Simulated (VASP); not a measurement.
# How SCF threshold and smearing change a VASP run on LaSiGeOs2

How sensitive are energy, pressure and forces of LaSiGeOs2 to the SCF threshold and smearing? The atoms are off their equilibrium sites, so that forces can be compared too. The series runs use PBEsol, on a cell relaxed with PBE. The SCF threshold tried: EDIFF = 0.01; EDIFF = 0.001; EDIFF = 1E-04; EDIFF = 1E-05; EDIFF = 1E-06; EDIFF = 1E-08. The smearing tried: ISMEAR = 0, SIGMA = 0.01; ISMEAR = 0, SIGMA = 0.05; ISMEAR = 0, SIGMA = 0.1; ISMEAR = 0, SIGMA = 0.2; ISMEAR = 0, SIGMA = 0.5; ISMEAR = 1, SIGMA = 0.01; ISMEAR = 1, SIGMA = 0.05; ISMEAR = 1, SIGMA = 0.1; ISMEAR = 1, SIGMA = 0.2; ISMEAR = 1, SIGMA = 0.5; ISMEAR = -5. The cell is invented: it takes the structure of a Materials Project entry for CeSiGePd2 (space group 107 there), with some of its atoms replaced by other elements, volume scaled by an estimate. It may not be a known or stable phase.

Program: VASP 6.6.1. Level of theory: PBE; plane waves and PAW (Os, La, Ge_d, Si), in the first sound run; inputs show where later runs differ. Results are calculated unless marked as measured.

### 1. Set-up

Before any relaxation, the start is as follows. The structure is tetragonal, space group I4mm (No. 107). The conventional cell has a = 4.352 Å, b = 4.352 Å, c = 10.392 Å, α = 90.00°, β = 90.00°, γ = 90.00°. Os has 2 Si at 2.51 Å and 2 Ge at 2.63 Å and 4 Os at 3.08 Å and 4 La at 3.33 to 3.44 Å nearest. Nearest to La lie 4 Ge at 3.30 Å and 5 Si at 3.33 to 3.92 Å and 8 Os at 3.33 to 3.44 Å. Ge has 1 Si at 2.47 Å and 4 Os at 2.63 Å and 4 La at 3.30 Å nearest. Si has 1 Ge at 2.47 Å and 4 Os at 2.51 Å and 5 La at 3.33 to 3.92 Å nearest. It derives from CeSiGePd2. it takes the structure of a Materials Project entry for CeSiGePd2 (space group 107 there), with some of its atoms replaced by other elements, volume scaled by an estimate. Farther neighbours are not listed.

### 2. Rough relaxation of the start cell

The start is only an estimate, so a cheap relaxation brings it near a minimum before any careful run. PBE, the usual starting point, adds the gradient of the density.

File INCAR:

```
SYSTEM = LaSiGeOs2
PREC = Normal
ENCUT = 410
EDIFF = 1E-05
NELM = 60
ISMEAR = -1
SIGMA = 0.05
LREAL = .FALSE.
ALGO = Fast
GGA = PE
NBANDS = 28
LORBIT = 11
LWAVE = .FALSE.
LCHARG = .FALSE.
KPAR = 2
IBRION = 2
NSW = 40
ISIF = 3
EDIFFG = -0.04
```

File POSCAR:

```
LaSiGeOs2
1.0
   -2.1762280000      2.1762280000      5.1958550000
    2.1762280000     -2.1762280000      5.1958550000
    2.1762280000      2.1762280000     -5.1958550000
Os La Ge Si
2 1 1 1
Direct
    0.7558330000      0.2558330000      0.5000000000
    0.2558330000      0.7558330000      0.5000000000
    0.9989780000      0.9989780000      0.0000000000
    0.6133370000      0.6133370000      0.0000000000
    0.3760200000      0.3760200000      0.0000000000
```

File KPOINTS:

```
Automatic mesh
0
Gamma
5 5 5
0 0 0
```

Potentials, in the order of the species: Os, La, Ge_d and Si (PBE family, release 64).

Run with:

```sh
> mpirun -np 2 vasp_std
```

Output:

```text
[banner, memory and clock lines left out]
running    2 mpi-ranks, on    1 nodes
 distrk:  each k-point on    1 cores,    2 groups
 distr:  one band on    1 cores,    1 groups

 POSCAR found type information on POSCAR OsLaGeSi
 POSCAR found :  4 types and       5 ions
 LDA part: xc-table for (Slater+PW92), standard interpolation
 POSCAR, INCAR and KPOINTS ok, starting setup
 FFT: planning ... GRIDC
 FFT: planning ... GRID_SOFT
 FFT: planning ... GRID
 WAVECAR not read
 entering main loop
       N       E                     dE             d eps       ncg     rms          rms(c)
DAV:   1     0.368044911229E+03    0.36804E+03   -0.16197E+04  1108   0.243E+03
DAV:   2     0.449590850853E+02   -0.32309E+03   -0.30779E+03  1136   0.539E+02
DAV:   3    -0.298588643157E+02   -0.74818E+02   -0.71337E+02  1300   0.199E+02
DAV:   4    -0.406424469344E+02   -0.10784E+02   -0.10233E+02  1832   0.654E+01
DAV:   5    -0.415782635048E+02   -0.93582E+00   -0.89460E+00  1632   0.147E+01    0.173E+01
RMM:   6    -0.396398452243E+02    0.19384E+01   -0.20934E+01  1619   0.286E+01    0.382E+00
RMM:   7    -0.395751628255E+02    0.64682E-01   -0.43002E+00  1623   0.137E+01    0.345E+00
RMM:   8    -0.394678672956E+02    0.10730E+00   -0.13444E+00  1620   0.718E+00    0.148E+00
RMM:   9    -0.395000671309E+02   -0.32200E-01   -0.45866E-01  1750   0.289E+00    0.752E-01
RMM:  10    -0.395016154749E+02   -0.15483E-02   -0.12598E-01  1764   0.185E+00    0.609E-01
RMM:  11    -0.395090425794E+02   -0.74271E-02   -0.82859E-02  1771   0.981E-01    0.168E-01
RMM:  12    -0.395117217445E+02   -0.26792E-02   -0.32166E-02  1749   0.756E-01    0.853E-02
RMM:  13    -0.395139154161E+02   -0.21937E-02   -0.22664E-02  1768   0.493E-01    0.520E-02
RMM:  14    -0.395149621664E+02   -0.10468E-02   -0.11782E-02  1729   0.418E-01    0.199E-02
RMM:  15    -0.395158929756E+02   -0.93081E-03   -0.93827E-03  1691   0.318E-01    0.174E-02
RMM:  16    -0.395163988069E+02   -0.50583E-03   -0.51161E-03  1651   0.265E-01    0.133E-02
RMM:  17    -0.395167735680E+02   -0.37476E-03   -0.38018E-03  1588   0.227E-01    0.666E-03
RMM:  18    -0.395170172591E+02   -0.24369E-03   -0.24610E-03  1507   0.202E-01    0.672E-03
RMM:  19    -0.395172031330E+02   -0.18587E-03   -0.18812E-03  1430   0.184E-01    0.698E-03
RMM:  20    -0.395173342189E+02   -0.13109E-03   -0.13303E-03  1385   0.171E-01    0.186E-03
RMM:  21    -0.395174347075E+02   -0.10049E-03   -0.10295E-03  1298   0.158E-01    0.762E-03
RMM:  22    -0.395175038003E+02   -0.69093E-04   -0.70548E-04  1257   0.148E-01    0.366E-03
RMM:  23    -0.395175740126E+02   -0.70212E-04   -0.71565E-04  1226   0.138E-01    0.591E-03
RMM:  24    -0.395176091697E+02   -0.35157E-04   -0.38872E-04  1206   0.132E-01    0.572E-03
RMM:  25    -0.395176430583E+02   -0.33889E-04   -0.35115E-04  1169   0.125E-01    0.624E-03
RMM:  26    -0.395176651186E+02   -0.22060E-04   -0.23157E-04  1144   0.120E-01    0.607E-03
RMM:  27    -0.395176873829E+02   -0.22264E-04   -0.23443E-04  1122   0.117E-01    0.692E-03
RMM:  28    -0.395177013559E+02   -0.13973E-04   -0.15286E-04  1091   0.113E-01    0.637E-03
RMM:  29    -0.395177166153E+02   -0.15259E-04   -0.17059E-04  1077   0.112E-01    0.614E-03
RMM:  30    -0.395177232651E+02   -0.66498E-05   -0.78327E-05  1058   0.108E-01
   1 F= -.39517723E+02 E0= -.39503638E+02  d E =-.395177E+02
 curvature:   0.00 expect dE= 0.000E+00 dE for cont linesearch  0.000E+00
 trial: gam= 0.00000 g(F)=  0.623E+00 g(S)=  0.161E+01 ort = 0.000E+00 (trialstep = 0.100E+01)
 search vector abs. value=  0.224E+01
 bond charge predicted
       N       E                     dE             d eps       ncg     rms          rms(c)
DAV:   1    -0.524178094796E+02   -0.12900E+02   -0.33639E+02  1536   0.159E+02    0.364E+01
RMM:   2    -0.410293951146E+02    0.11388E+02   -0.34785E+01  1640   0.711E+01    0.990E+00
RMM:   3    -0.391653720984E+02    0.18640E+01   -0.92344E+00  1636   0.244E+01    0.563E+00
RMM:   4    -0.386603750770E+02    0.50500E+00   -0.29919E+00  1654   0.141E+01    0.281E+00
RMM:   5    -0.386846553698E+02   -0.24280E-01   -0.57966E-01  1727   0.649E+00    0.171E+00
RMM:   6    -0.386794246886E+02    0.52307E-02   -0.21139E-01  1591   0.418E+00    0.550E-01
RMM:   7    -0.386845242368E+02   -0.50995E-02   -0.73312E-02  1745   0.196E+00    0.479E-01
RMM:   8    -0.386870377058E+02   -0.25135E-02   -0.28419E-02  1797   0.100E+00    0.139E-01
RMM:   9    -0.386879192963E+02   -0.88159E-03   -0.10076E-02  1764   0.635E-01    0.147E-01
RMM:  10    -0.386884030073E+02   -0.48371E-03   -0.51634E-03  1736   0.424E-01    0.736E-02
RMM:  11    -0.386886480820E+02   -0.24507E-03   -0.24539E-03  1696   0.338E-01    0.351E-02
RMM:  12    -0.386888063454E+02   -0.15826E-03   -0.16259E-03  1646   0.266E-01    0.231E-02
RMM:  13    -0.386889048569E+02   -0.98511E-04   -0.10040E-03  1578   0.228E-01    0.178E-02
RMM:  14    -0.386889714058E+02   -0.66549E-04   -0.66758E-04  1476   0.194E-01    0.228E-02
RMM:  15    -0.386890194184E+02   -0.48013E-04   -0.49031E-04  1381   0.179E-01    0.151E-02
RMM:  16    -0.386890501764E+02   -0.30758E-04   -0.29901E-04  1267   0.166E-01    0.205E-02
RMM:  17    -0.386890845719E+02   -0.34396E-04   -0.36510E-04  1215   0.157E-01    0.164E-02
RMM:  18    -0.386890993660E+02   -0.14794E-04   -0.16559E-04  1187   0.149E-01    0.171E-02
RMM:  19    -0.386891203464E+02   -0.20980E-04   -0.21503E-04  1150   0.140E-01    0.170E-02
RMM:  20    -0.386891315421E+02   -0.11196E-04   -0.12542E-04  1085   0.136E-01    0.166E-02
RMM:  21    -0.386891422054E+02   -0.10663E-04   -0.11841E-04  1049   0.133E-01    0.165E-02
RMM:  22    -0.386891507121E+02   -0.85067E-05   -0.92057E-05  1012   0.128E-01
   2 F= -.38689151E+02 E0= -.38683077E+02  d E =0.828573E+00
[... from here on, the cycles between the ionic steps are left out ...]
   4 F= -.40003070E+02 E0= -.39992766E+02  d E =-.485347E+00
   5 F= -.40124516E+02 E0= -.40115465E+02  d E =-.121446E+00
   6 F= -.40144933E+02 E0= -.40136390E+02  d E =-.141863E+00
   7 F= -.40145271E+02 E0= -.40136768E+02  d E =-.142200E+00
   8 F= -.40143392E+02 E0= -.40134619E+02  d E =0.187913E-02
   9 F= -.40146737E+02 E0= -.40138140E+02  d E =-.146641E-02
  10 F= -.40146735E+02 E0= -.40138127E+02  d E =-.146444E-02
  11 F= -.40146740E+02 E0= -.40138137E+02  d E =-.146880E-02
  12 F= -.40146741E+02 E0= -.40138141E+02  d E =-.147073E-02
 curvature:  -0.13 expect dE=-0.262E-03 dE for cont linesearch -0.753E-08
 trial: gam= 0.23971 g(F)=  0.261E-03 g(S)=  0.171E-02 ort = 0.214E-04 (trialstep = 0.878E+00)
 search vector abs. value=  0.245E-02
 bond charge predicted
       N       E                     dE             d eps       ncg     rms          rms(c)
DAV:   1    -0.401517320990E+02   -0.49903E-02   -0.21758E-01  1496   0.491E+00    0.391E-01
RMM:   2    -0.401486287198E+02    0.31034E-02   -0.10782E-02  1597   0.975E-01    0.227E-01
RMM:   3    -0.401478638791E+02    0.76484E-03   -0.22744E-03  1630   0.433E-01    0.113E-01
RMM:   4    -0.401476406436E+02    0.22324E-03   -0.12386E-03  1625   0.265E-01    0.294E-02
RMM:   5    -0.401476599368E+02   -0.19293E-04   -0.30413E-04  1537   0.133E-01    0.182E-02
RMM:   6    -0.401476675000E+02   -0.75632E-05   -0.10870E-04  1128   0.991E-02    0.616E-03
RMM:   7    -0.401476717289E+02   -0.42289E-05   -0.48743E-05   922   0.714E-02
  13 F= -.40147672E+02 E0= -.40139021E+02  d E =-.930245E-03
 trial-energy change:   -0.000930  1 .order   -0.000956   -0.001737   -0.000175
 step:   0.9766(harm=  0.9766)  dis= 0.00152  next Energy=   -40.147707 (dE=-0.966E-03)
 reached required accuracy - stopping structural energy minimisation
```

It took 1.8 min on 2 MPI ranks of Intel Xeon 6975P-C (Granite Rapids), shared host; peak memory 0.41 GiB.

Lines that name or quote the potential files are left out of all logs, and their timing lines are given in words.

OUTCAR, selected parts (step 2):

```text
ion  position               nearest neighbor table
   1  0.756  0.256  0.500-   5 2.51   5 2.51   4 2.63   4 2.63   2 3.08   2 3.08   2 3.08   2 3.08
                             3 3.33   3 3.33   3 3.44   3 3.44
   2  0.256  0.756  0.500-   5 2.51   5 2.51   4 2.63   4 2.63   1 3.08   1 3.08   1 3.08   1 3.08
                             3 3.33   3 3.33   3 3.44   3 3.44
   3  0.999  0.999  0.000-   4 3.30   4 3.30   4 3.30   4 3.30   5 3.33   5 3.33   5 3.33   5 3.33
                             1 3.33   1 3.33   2 3.33   2 3.33   1 3.44   2 3.44   1 3.44   2 3.44
   4  0.613  0.613  0.000-   5 2.47   1 2.63   2 2.63   1 2.63   2 2.63   3 3.30   3 3.30   3 3.30
                             3 3.30
   5  0.376  0.376  0.000-   4 2.47   2 2.51   1 2.51   2 2.51   1 2.51   3 3.33   3 3.33   3 3.33
                             3 3.33

  LATTYP: Found a body centered tetragonal cell.
 ALAT       =     4.3524560000
 C/A-ratio  =     2.3875508449

 Subroutine GETGRP returns: Found  8 space group operations
 (whereof  8 operations were pure point group operations)

The static configuration has the point symmetry C_4v.

 Found     18 irreducible k-points:

   k-points           NKPTS =     18   k-points in BZ     NKDIM =     18   number of bands    NBANDS=     28

   dimension x,y,z NGX =    30 NGY =   30 NGZ =   30
   dimension x,y,z NGXF=    60 NGYF=   60 NGZF=   60

   ENCUT  =  410.0 eV  30.13 Ry    5.49 a.u.   9.97  9.97  9.97*2*pi/ulx,y,z

   NELECT =      45.0000    total number of electrons

 k-points in reciprocal lattice and weights: Automatic mesh
   0.00000000  0.00000000  0.00000000       0.008
   0.20000000  0.00000000  0.00000000       0.064
   0.40000000 -0.00000000  0.00000000       0.064
   0.20000000  0.20000000  0.00000000       0.064
   0.40000000  0.20000000  0.00000000       0.128
  -0.40000000  0.20000000 -0.00000000       0.128
  -0.20000000  0.20000000  0.00000000       0.032
   0.40000000  0.40000000  0.00000000       0.064
  -0.40000000  0.40000000  0.00000000       0.032
[...]
-0.40000000  0.40000000  0.40000000       0.032
  -0.40000000 -0.40000000  0.40000000       0.016

 average (electrostatic) potential at core
       1 -43.1044       2 -43.1044       3 -95.2009       4 -70.3349       5 -80.5010

 E-fermi :   8.4244

 k-point     1 :       0.0000    0.0000    0.0000
  band No.  band energies     occupation
    ...
     19       7.1344      2.00000
     20       7.7662      2.00000
     21       7.9642      1.99980
     22       7.9642      1.99980
     23       8.0825      1.99786
     24       8.6591      0.01812
     25      10.3695      0.00000
     26      10.3695      0.00000
     27      10.3711      0.00000
     28      11.0059      0.00000

 k-point     2 :       0.2000    0.0000    0.0000
  band No.  band energies     occupation
    ...
     19       7.2992      2.00000
     20       7.6312      2.00000
     21       7.7137      2.00000
     22       7.9181      1.99992
     23       8.1205      1.99542
     24       8.7445      0.00331
     25       9.9967      0.00000
     26      10.4693      0.00000
     27      10.5773      0.00000
     28      11.0902      0.00000

 k-point     3 :       0.4000   -0.0000    0.0000
  band No.  band energies     occupation
    ...
     19       6.8321      2.00000
     20       6.8497      2.00000
     21       7.0502      2.00000
     22       7.4855      2.00000
     23       8.0463      1.99896
     24       9.4934      0.00000
     25       9.9793      0.00000
     26      10.8036      0.00000
     27      10.9134      0.00000
     28      11.1432      0.00000

  Total       -0.0383578     -0.0383578     -0.0754101      0.0000000      0.0000000      0.0000000
  in kB       -0.6628343     -0.6628343     -1.3031086      0.0000000      0.0000000      0.0000000
  external PRESSURE =      -0.8762591 kB  Pullay stress =       0.0000000 kB

  energy-cutoff  :      410.00
  volume of cell :       92.72
      direct lattice vectors                 reciprocal lattice vectors
    -2.134425183  2.134425183  5.087891646     0.000000000  0.234255107  0.098272533
     2.134425183 -2.134425183  5.087891646     0.234255107  0.000000000  0.098272533
     2.134425183  2.134425183 -5.087891646     0.234255107  0.234255107  0.000000000

 POSITION                                       TOTAL-FORCE (eV/Angst)
 -----------------------------------------------------------------------------------
      0.00000      2.13443      2.59244        -0.000000     -0.000000     -0.017260
      2.13443      0.00000      2.59244         0.000000      0.000000     -0.017260
      0.00000      0.00000      0.00347         0.000000      0.000000      0.020757
      0.00000      0.00000      6.39304        -0.000000     -0.000000      0.020242
      0.00000      0.00000      3.68230         0.000000      0.000000     -0.006478
 -----------------------------------------------------------------------------------
    total drift:                               -0.000021     -0.000021      0.000237

  FREE ENERGIE OF THE ION-ELECTRON SYSTEM (eV)
  ---------------------------------------------------
  free  energy   TOTEN  =       -40.1476717289 eV

  energy  without entropy=      -40.1303702937  energy(sigma->0) =      -40.13902101

 reached required accuracy - stopping structural energy minimisation

 total charge
# of ion       s       p       d       f       tot
--------------------------------------------------
    1        0.590   0.574   6.197   0.000   7.361
    2        0.590   0.574   6.197   0.000   7.361
    3        2.021   5.653   0.716   0.150   8.540
    4        1.101   1.331  10.107   0.000  12.539
    5        0.744   0.922   0.000   0.000   1.666
--------------------------------------------------
tot          5.046   9.053  23.217   0.150  37.466

[... 3 further parts left out ...]
```

CONTCAR:

```
LaSiGeOs2
   1.00000000000000
    -2.1344251827792347    2.1344251827792347    5.0878916463647528
     2.1344251827792347   -2.1344251827792347    5.0878916463647528
     2.1344251827792347    2.1344251827792347   -5.0878916463647528
  Os              La              Ge              Si
     2     1     1     1
Direct
     0.7547656033149459    0.2547656033149459    0.5000000000000000
     0.2547656033149459    0.7547656033149459    0.5000000000000000
     0.0003406407582325    0.0003406407582325    0.0000000000000000
     0.6282599281250459    0.6282599281250459    0.0000000000000000
     0.3618692244868342    0.3618692244868342    0.0000000000000000
```

This run has no spin polarisation. Its electron count is odd, so without a moment it is a metal by construction. The k-mesh is coarse for a metal. This relaxation is a rough one on cheap settings, only to bring the start near its minimum. The run keeps the 8 symmetry operations of its start, so it cannot find a distortion of lower symmetry.

Relaxation path:

```csv
step,energy less that of the first step (eV),largest force (eV/Å),pressure (GPa),volume (Å³)
1,0.0000,2.5658,-12.10,98.43
2,0.8286,1.9715,39.28,78.73
3,-0.4829,1.4022,1.51,90.11
4,-0.4853,1.3311,2.39,89.77
5,-0.6068,0.4058,1.12,91.40
6,-0.6272,0.0479,0.65,92.36
7,-0.6275,0.0980,0.68,92.46
8,-0.6257,0.1447,-1.50,93.50
9,-0.6290,0.0592,-0.19,92.87
10,-0.6290,0.0649,-0.34,92.90
11,-0.6290,0.0644,-0.32,92.89
12,-0.6290,0.0617,-0.28,92.88
13,-0.6299,0.0208,-0.09,92.72
```

```csv
"conventional cell, symmetrised",before,after,change
a (Å),4.352,4.269,-1.9 %
b (Å),4.352,4.269,-1.9 %
c (Å),10.392,10.176,-2.1 %
volume (Å³/atom),19.69,18.54,-5.8 %
```

The atoms that moved most (Å, as changes of fractional coordinates times the final cell):

```csv
atom,dx,dy,dz,length
Ge4,0.000,0.000,0.152,0.152
Si5,0.000,0.000,-0.144,0.144
La3,0.000,0.000,0.014,0.014
Os1,0.000,0.000,-0.011,0.011
Os2,0.000,0.000,-0.011,0.011
```

The relaxed structure:

```xyz
5
Lattice="-2.1344 2.1344 5.0879 2.1344 -2.1344 5.0879 2.1344 2.1344 -5.0879" Properties=species:S:1:pos:R:3 pbc="T T T"
Os    0.0000    2.1344    2.5924
Os    2.1344    0.0000    2.5924
La    0.0000    0.0000   10.1792
Ge    0.0000    0.0000    6.3930
Si    0.0000    0.0000    3.6823
```

Numbers from this step:

```yaml
electrons: 45
bands: 28
irreducible_k_points: 18
symmetry_operations: 8
free_energy_toten: -40.15 eV
energy_at_zero_smearing: -40.14 eV
fermi_energy: 8.424 eV
pressure: -0.08763 GPa
metallic: yes
scf_cycles_over_all_ionic_steps: 181
```

It ends with a largest force of 0.021 eV/Å and a pressure of -0.09 GPa.

[end of part 1 of 5]

[Lines on the potential files, build, host, timing and source positions are cut from VASP's logs without a mark.]

[Logs are printed without paths, hosts, clocks, repeated set-up lines and the standing remarks that a program may print on its own settings, such as how far it seeks lower states.]

[Hosts, paths, dates, database ids (printed as entryN), source tags and the programs' standing remarks are cut or masked in the printed files.]

[A measured line is paired with the nearest computed mode of its activity, which favours agreement.]

[In band tables of VASP the shares of atoms and orbitals are scaled to a sum of 1 inside the atoms' spheres.]
